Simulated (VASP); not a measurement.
# ZrPbO3: gap against volume and shear, part 2 of 2

How do the gap and the pressure of ZrPbO3 answer to a change of volume or shape? All runs use LDA. Left out of this account: 1 further run (self-consistent run: a reference on another mesh). The start is a computed cell from the Materials Project.

VASP 6.6.1; LDA; plane waves and PAW (Zr_sv, Pb_d, O).

Still holding for the runs below: Spin-orbit coupling is off here; with elements this heavy it splits and shifts levels by tenths of an eV or more.

So far, least gap on mesh and path (eV): step 2 (bands, cell as listed) 2.17; step 3 (cell volume +4.0 %) 2.06; step 4 (cell volume +8.0 %) 1.95; step 5 (bands, sheared, principal strains -2.7, -0.6, +3.4 %) 1.97; step 6 (cell volume -4.0 %) 2.29.

## (7) Bands, volume times 0.92 (continued)

The electronic bands at the labelled points (eV, zero at the valence-band top; v1 is the highest filled band, c1 the lowest empty one):

```
          point     v4     v3     v2     v1    c1    c2    c3    c4
              Γ  -1.17  -0.39  -0.39  -0.39  3.67  3.67  3.67  6.61
0.47 of the way  -1.29  -1.15  -0.45  -0.45  3.69  4.49  4.62  4.62
              X  -1.42  -0.45  -0.45   0.00  2.34  3.72  5.16  5.16
0.47 of the way  -1.84  -0.85  -0.63  -0.47  3.38  4.75  4.86  4.87
              M  -2.28  -1.61  -0.73  -0.07  4.29  4.51  4.51  6.07
0.47 of the way  -1.86  -0.73  -0.66  -0.61  3.87  4.68  5.04  5.07
              Γ  -1.17  -0.39  -0.39  -0.39  3.67  3.67  3.67  6.61
0.53 of the way  -1.46  -0.84  -0.84  -0.61  3.09  5.34  5.34  5.91
              R  -3.62  -0.10  -0.10  -0.10  5.78  5.78  5.78  7.50
0.47 of the way  -2.16  -0.76  -0.71  -0.45  4.05  4.17  5.79  6.05
              X  -1.42  -0.45  -0.45   0.00  2.34  3.72  5.16  5.16
      jump to M  -2.28  -1.61  -0.73  -0.07  4.29  4.51  4.51  6.07
0.47 of the way  -2.25  -0.75  -0.75  -0.09  4.78  4.78  5.12  6.69
              R  -3.62  -0.10  -0.10  -0.10  5.78  5.78  5.78  7.50
```

Of the projections kept (Zr, Pb, O), the largest for each band there; the rest of the weight can lie on other orbitals:

```csv
point,v4,v3,v2,v1,c1,c2,c3,c4
Γ,O 1.00,O 0.93,O 0.93,O 0.93,Zr 0.99,Zr 0.99,Zr 0.99,Pb 0.69
X,O 0.97,O 0.94,O 0.94,O 0.76,Pb 0.78,Zr 1.00,Pb 0.40,Pb 0.40
M,O 0.78,O 0.49,O 0.89,O 1.00,Pb 1.00,Pb 0.51,Pb 0.51,Zr 0.76
Γ,O 1.00,O 0.93,O 0.93,O 0.93,Zr 0.99,Zr 0.99,Zr 0.99,Pb 0.69
R,O 0.75,O 1.00,O 1.00,O 1.00,Pb 0.58,Pb 0.58,Pb 0.58,Zr 0.74
X,O 0.97,O 0.94,O 0.94,O 0.76,Pb 0.78,Zr 1.00,Pb 0.40,Pb 0.40
```

The gap is 2.34 eV, direct at X. That is +0.18 eV from the cell as listed. The pressure is 2.58 GPa. The parabola predicted 2.28 GPa, -0.29 GPa off. The line predicted a gap of 2.41 eV, +0.06 eV off, so the trend bends or another valley takes over.

## (8) Bands, atoms displaced by up to 0.08 Å

The atoms are moved off their sites at random, as a crude picture of disorder.

Contents of INCAR:

```
SYSTEM = ZrPbO3
PREC = Accurate
ENCUT = 520
EDIFF = 1E-06
NELM = 100
ISMEAR = -1
SIGMA = 0.05
LREAL = .FALSE.
ALGO = Normal
GGA = CA
NBANDS = 37
LASPH = .TRUE.
LORBIT = 11
LWAVE = .FALSE.
LCHARG = .FALSE.
KPAR = 4
```

Contents of POSCAR:

```
ZrPbO3
1.0
    4.2089330000      0.0000000000      0.0000000000
    0.0000000000      4.2089330000      0.0000000000
    0.0000000000      0.0000000000      4.2089330000
Zr Pb O
1 1 3
Direct
   -0.0006150000      0.0004190000      0.0008420000
    0.4964660000      0.5046210000      0.5046540000
    0.4919600000     -0.0011980000      0.0024560000
    0.0108310000      0.0091920000      0.4891450000
    0.0001100000      0.5032170000      0.0090990000
```

Contents of KPOINTS:

```
Automatic mesh
0
Gamma
6 6 6
0 0 0
```

Contents of KPOINTS_OPT:

```
Line mode
16
Line-mode
Reciprocal
  0.00000000   0.00000000   0.00000000 GAMMA
  0.00000000   0.50000000   0.00000000 X

  0.00000000   0.50000000   0.00000000 X
  0.50000000   0.50000000   0.00000000 M

  0.50000000   0.50000000   0.00000000 M
  0.00000000   0.00000000   0.00000000 GAMMA

  0.00000000   0.00000000   0.00000000 GAMMA
  0.50000000   0.50000000   0.50000000 R

  0.50000000   0.50000000   0.50000000 R
  0.00000000   0.50000000   0.00000000 X

  0.50000000   0.50000000   0.00000000 M
  0.50000000   0.50000000   0.50000000 R
```

PAW data sets: Zr_sv, Pb_d and O (LDA family, release 64).

On the command line:

```
$ mpirun -np 4 vasp_std
```

Elapsed: 3 min, on 4 MPI ranks of AMD EPYC 7R43, shared host; peak memory 1.9 GiB.

Numbers from this step:

```
irreducible k-points              : 112
symmetry operations               : 1
free energy (TOTEN)               : -42.95 eV
Fermi energy                      : 5.893 eV
pressure                          : -10.57 GPa
least gap on mesh and path        : 2.162 eV
least direct gap on mesh and path : 2.303 eV
valence top at k                  : 0.5, 0.5, 0
```

Electronic bands along the path, in eV, zero at the valence-band top; v1 is the highest filled band, c1 the lowest empty one:

| point | v4 | v3 | v2 | v1 | c1 | c2 | c3 | c4 |
| --- | --- | --- | --- | --- | --- | --- | --- | --- |
| Γ | -0.96 | -0.48 | -0.46 | -0.46 | 3.50 | 3.51 | 3.53 | 6.03 |
| 0.53 of the way | -1.08 | -0.99 | -0.51 | -0.51 | 3.55 | 3.73 | 4.49 | 4.51 |
| X | -1.19 | -0.50 | -0.49 | -0.14 | 2.17 | 3.58 | 4.79 | 4.80 |
| 0.47 of the way | -1.63 | -0.81 | -0.72 | -0.44 | 3.11 | 4.45 | 4.49 | 4.57 |
| M | -1.95 | -1.68 | -0.86 | 0.00 | 4.05 | 4.11 | 4.14 | 5.63 |
| 0.53 of the way | -1.49 | -0.72 | -0.68 | -0.63 | 3.72 | 4.27 | 4.41 | 4.93 |
| Γ | -0.96 | -0.48 | -0.46 | -0.46 | 3.50 | 3.51 | 3.53 | 6.03 |
| 0.53 of the way | -1.46 | -0.69 | -0.69 | -0.46 | 2.90 | 4.86 | 4.93 | 5.48 |
| R | -3.52 | -0.02 | -0.02 | -0.02 | 5.31 | 5.31 | 5.32 | 6.82 |
| 0.47 of the way | -2.11 | -0.63 | -0.56 | -0.32 | 3.74 | 3.88 | 5.32 | 5.61 |
| X | -1.19 | -0.50 | -0.49 | -0.14 | 2.17 | 3.58 | 4.79 | 4.80 |
| jump to M | -1.95 | -1.68 | -0.86 | 0.00 | 4.05 | 4.11 | 4.14 | 5.63 |
| 0.47 of the way | -2.23 | -0.61 | -0.60 | -0.01 | 4.40 | 4.42 | 4.75 | 6.15 |
| R | -3.52 | -0.02 | -0.02 | -0.02 | 5.31 | 5.31 | 5.32 | 6.82 |

Of the projections kept (Zr, Pb, O), the largest for each band there; the rest of the weight can lie on other orbitals:

```
point      v4      v3      v2      v1       c1       c2       c3       c4
    Γ  O 1.00  O 0.93  O 0.94  O 0.94  Zr 0.99  Zr 0.99  Zr 0.98  Pb 0.68
    X  O 0.98  O 0.95  O 0.95  O 0.79  Pb 0.77  Zr 1.00  Pb 0.40  Pb 0.40
    M  O 0.80  O 0.54  O 0.90  O 1.00  Pb 0.99  Pb 0.50  Pb 0.51  Zr 0.76
    Γ  O 1.00  O 0.93  O 0.94  O 0.94  Zr 0.99  Zr 0.99  Zr 0.98  Pb 0.68
    R  O 0.76  O 1.00  O 1.00  O 1.00  Pb 0.58  Pb 0.58  Pb 0.58  Zr 0.75
    X  O 0.98  O 0.95  O 0.95  O 0.79  Pb 0.77  Zr 1.00  Pb 0.40  Pb 0.40
```

Force by atom:

```csv
atom,x (eV/Å),y (eV/Å),z (eV/Å),size
Zr1,-0.165,0.096,-0.194,0.272
Pb2,-0.149,-0.029,-0.101,0.182
O3,0.523,-0.007,-0.209,0.563
O4,-0.116,-0.030,0.727,0.736
O5,-0.092,-0.030,-0.223,0.243
```

The gap is 2.16 eV, indirect. That is -0.00 eV from the cell as listed. The pressure is -10.57 GPa, and the symmetry operations fall from 48 to 1.

## (9) Side by side

| cell | mesh | pressure (GPa) | gap (eV) | direct gap (eV) |
| --- | --- | --- | --- | --- |
| cell as listed | 6×6×6 | -10.81 | 2.166 | 2.307 |
| volume times 1.04 | 6×6×6 | -15.51 | 2.055 | 2.279 |
| volume times 1.08 | 6×6×6 | -19.25 | 1.952 | 2.245 |
| sheared, principal strains -2.7, -0.6, +3.4 % | 6×6×6 | -10.57 | 1.968 | 2.123 |
| volume times 0.96 | 6×6×6 | -4.89 | 2.287 | 2.329 |
| volume times 0.92 | 6×6×6 | 2.58 | 2.343 | 2.343 |
| atoms displaced by up to 0.08 Å | 6×6×6 | -10.57 | 2.162 | 2.303 |

## (10) Outcome

```
gap, cell as listed                                         : 2.166 eV
gap, volume times 1.04                                      : 2.055 eV
gap, volume times 1.08                                      : 1.952 eV
gap, sheared, principal strains -2.7, -0.6, +3.4 %          : 1.968 eV
gap, volume times 0.96                                      : 2.287 eV
gap, volume times 0.92                                      : 2.343 eV
gap, atoms displaced by up to 0.08 Å                        : 2.162 eV
bulk modulus at the listed volume, shape and positions held : 134 GPa
volume deformation potential of the gap                     : -2.89 eV
```

At the listed volume the gap of ZrPbO3 changes by -2.89 eV per unit of ln V, its volume deformation potential under even scaling; divided by the bulk modulus that is +22 meV/GPa. The band edges move to other points at some volumes, which this slope leaves out. The slope of pressure against ln V at the listed volume gives a bulk modulus of 134 GPa at fixed shape and positions (not that of equilibrium, since the cell bears -10.8 GPa there). With sheared, principal strains -2.7, -0.6, +3.4 %, the least gap on mesh and path moves by -0.20 eV. With atoms displaced by up to 0.08 Å, the least gap on mesh and path moves by -0.00 eV. Spin-orbit coupling is left out, and with elements this heavy it would split and shift bands near the edges, and it can change the kind of a small gap.

[Lines on the potential files, build, host, timing and source positions are cut from VASP's logs without a mark.]

[Logs are printed without paths, hosts, clocks, repeated set-up lines and the standing remarks that a program may print on its own settings, such as how far it seeks lower states.]

[Hosts, paths, dates, database ids (printed as entryN), source tags and the programs' standing remarks are cut or masked in the printed files.]

[A measured line is paired with the nearest computed mode of its activity, which favours agreement.]

[In band tables of VASP the shares of atoms and orbitals are scaled to a sum of 1 inside the atoms' spheres.]
